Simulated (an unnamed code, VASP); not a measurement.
# YNi2B2C in two plane-wave programs, part 2 of 3

Aim: how closely do two programs agree when they are given the same cell, functional and k mesh?

VASP 6.6.1 and the unnamed code.

So far. Step 2 (unnamed code: single point, PBEsol, DFT+U): The run ends at a pressure of -4.84 GPa, with forces up to 0.26 eV/Å.

### Step 3. VASP: single point, PBEsol, DFT+U

Level of this step: PBEsol, DFT+U (Ni d 6.2 eV), spin-polarised from a ferromagnetic start; plane waves and PAW (Y_sv, Ni, C, B) (VASP).

The same cell, functional, mesh and smearing now go to VASP, with its own data sets and cutoff.

Lines of VASP's logs that name or quote its potential files are left out.

The input, INCAR:

```
SYSTEM = YNi2B2C
PREC = Accurate
ENCUT = 520
EDIFF = 1E-05
NELM = 100
ISMEAR = 0
SIGMA = 0.05
LREAL = .FALSE.
ALGO = Normal
GGA = PS
NBANDS = 31
ISPIN = 2
MAGMOM = 0 1 1 0 0 0
LDAU = .TRUE.
LDAUTYPE = 2
LDAUL = -1 2 -1 -1
LDAUU = 0 6.2 0 0
LDAUJ = 0 0 0 0
LDAUPRINT = 1
LASPH = .TRUE.
LMAXMIX = 4
LORBIT = 11
LWAVE = .FALSE.
LCHARG = .FALSE.
KPAR = 8
```

The input, POSCAR:

```
YNi2B2C
1.0
   -1.7743950000      1.7743950000      5.1862560000
    1.7743950000     -1.7743950000      5.1862560000
    1.7743950000      1.7743950000     -5.1862560000
Y Ni C B
1 2 1 2
Direct
    0.5000000000      0.5000000000      0.0000000000
    0.2500000000      0.7500000000      0.5000000000
    0.7500000000      0.2500000000      0.5000000000
    0.0000000000      0.0000000000      0.0000000000
    0.8560980000      0.8560980000      0.0000000000
    0.1439020000      0.1439020000      0.0000000000
```

The input, KPOINTS:

```
Automatic mesh
0
Gamma
8 8 8
0 0 0
```

The projector-augmented-wave data sets are Y_sv, Ni, C and B (PBE family, release 64).

Run with:

```bash
$ mpirun -np 8 vasp_std
```

Numbers of over 12 decimals in the logs are rounded to 6 here.

Output:

```text
[banner, memory and clock lines left out]
running    8 mpi-ranks, on    1 nodes
 distrk:  each k-point on    1 cores,    8 groups
 distr:  one band on    1 cores,    1 groups

 POSCAR found type information on POSCAR Y NiC B
 POSCAR found :  4 types and       6 ions
|                                                                             |
|           W    W    AA    RRRRR   N    N  II  N    N   GGGG   !!!           |
|           W    W   A  A   R    R  NN   N  II  NN   N  G    G  !!!           |
|           W    W  A    A  R    R  N N  N  II  N N  N  G       !!!           |
|           W WW W  AAAAAA  RRRRR   N  N N  II  N  N N  G  GGG   !            |
|           WW  WW  A    A  R   R   N   NN  II  N   NN  G    G                |
|           W    W  A    A  R    R  N    N  II  N    N   GGGG   !!!           |
|                                                                             |
|     For optimal performance we recommend to set                             |
|       NCORE = 2 up to number-of-cores-per-socket                            |
|     NCORE specifies how many cores store one orbital (NPAR=cpu/NCORE).      |
|     This setting can greatly improve the performance of VASP for DFT.       |
|     The default, NCORE=1 might be grossly inefficient on modern             |
|     multi-core architectures or massively parallel machines. Do your        |
|     Unfortunately you need to use the default for GW and RPA                |
|     calculations (for HF NCORE is supported but not extensively tested      |
|     yet).                                                                   |
|                                                                             |

|                                                                             |
|               ----> ADVICE to this user running VASP <----                  |
|                                                                             |
|     You enforced a specific xc type in the INCAR file but a different       |
|     [... a line on the potential file left out ...]
|     I HOPE YOU KNOW WHAT YOU ARE DOING!                                     |
|                                                                             |

 LDA part: xc-table for (Slater+PW92), standard interpolation
 POSCAR, INCAR and KPOINTS ok, starting setup
 FFT: planning ... GRIDC
 FFT: planning ... GRID_SOFT
 FFT: planning ... GRID
 WAVECAR not read
 entering main loop
       N       E                     dE             d eps       ncg     rms          rms(c)
DAV:   1     0.277123562568E+03    0.27712E+03   -0.18837E+04  7324   0.153E+03
DAV:   2    -0.162754015008E+02   -0.29340E+03   -0.27823E+03  7463   0.353E+02
DAV:   3    -0.444252293113E+02   -0.28150E+02   -0.27276E+02  9771   0.113E+02
DAV:   4    -0.456178646625E+02   -0.11926E+01   -0.11850E+01 10184   0.197E+01
DAV:   5    -0.456507702629E+02   -0.32906E-01   -0.32893E-01  9609   0.293E+00    0.375E+01
DAV:   6    -0.500711212191E+02   -0.44204E+01   -0.99234E+01 10000   0.137E+02    0.352E+01
DAV:   7    -0.384309952737E+02    0.11640E+02   -0.40117E+01  9592   0.930E+01    0.202E+01
DAV:   8    -0.388874662469E+02   -0.45647E+00   -0.53937E+00 11119   0.212E+01    0.157E+01
DAV:   9    -0.387829413958E+02    0.10452E+00   -0.32656E+00  9177   0.235E+01    0.570E+00
DAV:  10    -0.386831103665E+02    0.99831E-01   -0.31941E-01  9362   0.858E+00    0.224E+00
DAV:  11    -0.386628082165E+02    0.20302E-01   -0.80095E-02 10602   0.349E+00    0.106E+00
DAV:  12    -0.386647695634E+02   -0.19613E-02   -0.10851E-02  8772   0.761E-01    0.624E-01
DAV:  13    -0.386635676936E+02    0.12019E-02   -0.54830E-03  9547   0.914E-01    0.158E-01
DAV:  14    -0.386636766785E+02   -0.10898E-03   -0.53439E-04  8658   0.170E-01    0.769E-02
DAV:  15    -0.386637280618E+02   -0.51383E-04   -0.81784E-05  8183   0.781E-02    0.508E-02
DAV:  16    -0.386638160998E+02   -0.88038E-04   -0.45405E-04  8697   0.211E-01    0.242E-02
DAV:  17    -0.386638412703E+02   -0.25171E-04   -0.13418E-04  9795   0.841E-02    0.219E-02
DAV:  18    -0.386638495923E+02   -0.83220E-05   -0.27199E-05  4611   0.453E-02
   1 F= -.38663850E+02 E0= -.38661959E+02  d E =-.378135E-02  mag=     0.0100
```

OUTCAR, selected parts (step 3):

```text
ion  position               nearest neighbor table
   1  0.500  0.500  0.000-   4 2.51   4 2.51   4 2.51   4 2.51   5 2.92   6 2.92   6 2.92   5 2.92
                             6 2.92   5 2.92   6 2.92   5 2.92   2 3.14   2 3.14   2 3.14   3 3.14
   2  0.250  0.750  0.500-   5 2.09   6 2.09   5 2.09   6 2.09   3 2.51   3 2.51   3 2.51   3 2.51
                             1 3.14   1 3.14   1 3.14   1 3.14
   3  0.750  0.250  0.500-   5 2.09   6 2.09   5 2.09   6 2.09   2 2.51   2 2.51   2 2.51   2 2.51
                             1 3.14   1 3.14   1 3.14   1 3.14
   4  0.000  0.000  0.000-   5 1.49   6 1.49   1 2.51   1 2.51   1 2.51   1 2.51
   5  0.856  0.856  0.000-   4 1.49   3 2.09   2 2.09   3 2.09   2 2.09   1 2.92   1 2.92   1 2.92
                             1 2.92
   6  0.144  0.144  0.000-   4 1.49   2 2.09   3 2.09   2 2.09   3 2.09   1 2.92   1 2.92   1 2.92
                             1 2.92

  LATTYP: Found a body centered tetragonal cell.
 ALAT       =     3.5487900000
 C/A-ratio  =     2.9228305986

 Subroutine GETGRP returns: Found 16 space group operations
 (whereof 16 operations were pure point group operations)

The static configuration has the point symmetry D_4h.

 Found     59 irreducible k-points:

   k-points           NKPTS =     59   k-points in BZ     NKDIM =     59   number of bands    NBANDS=     31

   dimension x,y,z NGX =    48 NGY =   48 NGZ =   48
   dimension x,y,z NGXF=    96 NGYF=   96 NGZF=   96

   ENCUT  =  520.0 eV  38.22 Ry    6.18 a.u.  10.71 10.71 10.71*2*pi/ulx,y,z

   NELECT =      41.0000    total number of electrons

 k-points in reciprocal lattice and weights: Automatic mesh
   0.00000000  0.00000000  0.00000000       0.002
   0.12500000 -0.00000000  0.00000000       0.016
   0.25000000 -0.00000000  0.00000000       0.016
   0.37500000  0.00000000  0.00000000       0.016
   0.50000000 -0.00000000  0.00000000       0.008
   0.12500000  0.12500000  0.00000000       0.016
   0.25000000  0.12500000  0.00000000       0.031
   0.37500000  0.12500000  0.00000000       0.031
   0.50000000  0.12500000  0.00000000       0.031
[...]
-0.37500000 -0.37500000  0.37500000       0.004
   0.50000000  0.50000000  0.50000000       0.002

atom =   2  type =  2  l = 2

 onsite density matrix

spin component  1

  0.8647 -0.0000  0.0000 -0.0000 -0.0000
 -0.0000  0.8605 -0.0000 -0.0000  0.0000
  0.0000 -0.0000  0.9196  0.0000 -0.0000
 -0.0000 -0.0000  0.0000  0.8605 -0.0000
 -0.0000  0.0000 -0.0000 -0.0000  0.8859

spin component  2

  0.8608 -0.0000  0.0000  0.0000 -0.0000
 -0.0000  0.8598 -0.0000 -0.0000  0.0000
[...]
o =  0.8605  v =  0.0000  0.8040 -0.0000  0.5946 -0.0000  0.0000  0.0000  0.0000  0.0000  0.0000      0.0000  0.0000  0.0000  0.0000  0.0000  0.0000  0.0000  0.0000  0.0000  0.0000
  o =  0.8605  v =  0.0000  0.5946 -0.0000 -0.8040  0.0000  0.0000  0.0000  0.0000  0.0000  0.0000      0.0000  0.0000  0.0000  0.0000  0.0000  0.0000  0.0000  0.0000  0.0000  0.0000
  o =  0.8608  v =  0.0000  0.0000  0.0000  0.0000  0.0000  1.0000  0.0000  0.0000  0.0000  0.0000      0.0000  0.0000  0.0000  0.0000  0.0000  0.0000  0.0000  0.0000  0.0000  0.0000
  o =  0.8647  v =  1.0000  0.0000  0.0000  0.0000  0.0000  0.0000  0.0000  0.0000  0.0000  0.0000      0.0000  0.0000  0.0000  0.0000  0.0000  0.0000  0.0000  0.0000  0.0000  0.0000
  o =  0.8855  v =  0.0000  0.0000  0.0000  0.0000  0.0000  0.0000  0.0000 -0.0000  0.0000  1.0000      0.0000  0.0000  0.0000  0.0000  0.0000  0.0000  0.0000  0.0000  0.0000  0.0000
  o =  0.8859  v =  0.0000 -0.0000 -0.0000  0.0000  1.0000  0.0000  0.0000  0.0000  0.0000  0.0000      0.0000  0.0000  0.0000  0.0000  0.0000  0.0000  0.0000  0.0000  0.0000  0.0000
  o =  0.9184  v =  0.0000  0.0000  0.0000  0.0000  0.0000  0.0000  0.0000 -1.0000 -0.0000 -0.0000      0.0000  0.0000  0.0000  0.0000  0.0000  0.0000  0.0000  0.0000  0.0000  0.0000
  o =  0.9196  v =  0.0000 -0.0000 -1.0000 -0.0000 -0.0000  0.0000  0.0000  0.0000  0.0000  0.0000      0.0000  0.0000  0.0000  0.0000  0.0000  0.0000  0.0000  0.0000  0.0000  0.0000

 average (electrostatic) potential at core
       1 -33.2735       2 -82.8323       3 -82.8323       4 -47.8270       5 -25.8987
       6 -25.8987

 E-fermi :   6.6426

 spin component 1
 k-point     1 :       0.0000    0.0000    0.0000
  band No.  band energies     occupation
    ...
     18       5.4010      1.00000
     19       5.8086      1.00000
     20       6.1289      1.00000
     21       6.1289      1.00000
     22       6.2614      1.00000
     23       7.3974      0.00000
     24      10.5520      0.00000
     25      10.5733      0.00000
     26      11.9869      0.00000
     27      12.5585      0.00000
    ...

 k-point     2 :       0.1250   -0.0000    0.0000
  band No.  band energies     occupation
    ...
     16       4.7727      1.00000
     17       4.9608      1.00000
     18       5.0713      1.00000
     19       5.4224      1.00000
     20       5.7832      1.00000
     21       6.6916      0.08265
     22       7.0203      0.00000
     23       7.4047      0.00000
     24      10.7001      0.00000
     25      11.1464      0.00000
    ...

 k-point     3 :       0.2500   -0.0000    0.0000
  band No.  band energies     occupation
    ...
     16       4.4281      1.00000
     17       4.6456      1.00000
     18       4.7127      1.00000
     19       4.9395      1.00000
     20       5.0851      1.00000
     21       7.3622      0.00000
     22       7.5443      0.00000
     23       8.3087      0.00000
     24      10.0686      0.00000
     25      11.1791      0.00000
    ...

 k-point     4 :       0.3750    0.0000    0.0000
  band No.  band energies     occupation
    ...
     16       4.1979      1.00000
     17       4.2699      1.00000
     18       4.3881      1.00000
     19       4.4669      1.00000
     20       4.7594      1.00000
     21       7.4151      0.00000
     22       8.5695      0.00000
     23       8.8673      0.00000
     24      10.1087      0.00000
     25      10.8410      0.00000
    ...

 k-point     5 :       0.5000   -0.0000    0.0000
  band No.  band energies     occupation
    ...
     16       3.9767      1.00000
     17       4.0072      1.00000
     18       4.0442      1.00000
     19       4.3595      1.00000
     20       4.7621      1.00000
     21       7.5975      0.00000
     22       8.3161      0.00000
     23       9.4639      0.00000
     24      10.1614      0.00000
     25      10.6995      0.00000
    ...

 k-point     6 :       0.1250    0.1250    0.0000
  band No.  band energies     occupation
    ...
     17       4.7964      1.00000
     18       4.9265      1.00000
     19       5.1708      1.00000
     20       6.2357      1.00000
     21       6.5311      0.99919
     22       7.3053      0.00000
     23       7.6851      0.00000
     24      10.6288      0.00000
     25      11.0300      0.00000
     26      11.4924      0.00000
    ...

  Total       -4.8997354     -4.8997354     -4.9279711      0.0000000      0.0000000      0.0000000
  in kB     -120.1900900   -120.1900900   -120.8827094      0.0000000      0.0000000      0.0000000
  external PRESSURE =    -120.4209632 kB  Pullay stress =       0.0000000 kB

  energy-cutoff  :      520.00
  volume of cell :       65.32
      direct lattice vectors                 reciprocal lattice vectors
    -1.774395000  1.774395000  5.186256000     0.000000000  0.281786186  0.096408662
     1.774395000 -1.774395000  5.186256000     0.281786186  0.000000000  0.096408662
     1.774395000  1.774395000 -5.186256000     0.281786186  0.281786186  0.000000000

 POSITION                                       TOTAL-FORCE (eV/Angst)
 -----------------------------------------------------------------------------------
      0.00000      0.00000      5.18626         0.000000      0.000000      0.000000
      1.77439      0.00000      2.59313         0.000000      0.000000      0.000000
      0.00000      1.77439      2.59313         0.000000      0.000000      0.000000
      0.00000      0.00000      0.00000         0.000000      0.000000      0.000000
      0.00000      0.00000      8.87989        -0.000000     -0.000000     -1.017388
      0.00000      0.00000      1.49263         0.000000      0.000000      1.017388
 -----------------------------------------------------------------------------------
    total drift:                                0.000000     -0.000000      0.000000

  FREE ENERGIE OF THE ION-ELECTRON SYSTEM (eV)
  ---------------------------------------------------
  free  energy   TOTEN  =       -38.6638495923 eV

  energy  without entropy=      -38.6600682413  energy(sigma->0) =      -38.66195892

 total charge
# of ion       s       p       d       f       tot
--------------------------------------------------
    1        2.162   6.423   1.073   0.068   9.726
    2        0.495   0.539   8.737   0.000   9.771
    3        0.495   0.539   8.737   0.000   9.771
    4        0.881   1.658   0.000   0.000   2.538
    5        0.693   1.173   0.000   0.000   1.866
    6        0.693   1.173   0.000   0.000   1.866
--------------------------------------------------
tot          5.419  11.506  18.546   0.068  35.539

 magnetization (x)
# of ion       s       p       d       f       tot
--------------------------------------------------
    1       -0.000  -0.000   0.001  -0.000   0.001
    2        0.000  -0.000   0.006   0.000   0.006
    3        0.000  -0.000   0.006   0.000   0.006
    4       -0.000  -0.001   0.000   0.000  -0.001
    5        0.000   0.000   0.000   0.000   0.000
    6        0.000   0.000   0.000   0.000   0.000
--------------------------------------------------
tot          0.000  -0.001   0.014  -0.000   0.013

[... 6 further parts left out ...]
```

A U on the itinerant d states of such a compound is hard to justify; it moves the bands at the Fermi level.

### Step 4. Differences

Known differences besides the PAW data sets themselves: U acts on the PAW sphere in VASP and on atomic orbitals in the unnamed code, so only states and trends compare; the data sets hold 57 valence electrons in the unnamed code (default PAW (the set named soft_2) files) and 41 in VASP; the cutoff is 420 eV in the unnamed code and 520 eV in VASP; the unnamed code makes its cores anew for this functional, VASP keeps those of its PBE data sets. Total energies have different zeros and are not compared.

Compared:

| quantity | unnamed code | VASP | difference |
| --- | --- | --- | --- |
| pressure (GPa) | -4.84 | -12.04 | +7.21 |

Forces (eV/Å; atoms numbered as in POSCAR):

| atom | unnamed code x, y, z | VASP x, y, z |
| --- | --- | --- |
| Y1 | 0.000, 0.000, 0.000 | 0.000, 0.000, 0.000 |
| Ni2 | 0.000, 0.000, 0.000 | 0.000, 0.000, 0.000 |
| Ni3 | 0.000, 0.000, 0.000 | 0.000, 0.000, 0.000 |
| C4 | 0.000, 0.000, 0.000 | 0.000, 0.000, 0.000 |
| B5 | 0.000, 0.000, -0.258 | 0.000, 0.000, -1.017 |
| B6 | 0.000, 0.000, 0.258 | 0.000, 0.000, 1.017 |

The forces differ by 253 meV/Å r.m.s., which is 74.7 % of the r.m.s. force of 0.34 eV/Å (both taken over all components). The unnamed code's pressure holds a Pulay correction of 0.16 GPa; VASP's holds none.

[end of part 2 of 3]

[Lines on the potential files, build, host, timing and source positions are cut from VASP's logs without a mark.]

[Logs are printed without paths, hosts, clocks, repeated set-up lines and the standing remarks that a program may print on its own settings, such as how far it seeks lower states.]

[Hosts, paths, dates, database ids (printed as entryN), source tags and the programs' standing remarks are cut or masked in the printed files.]
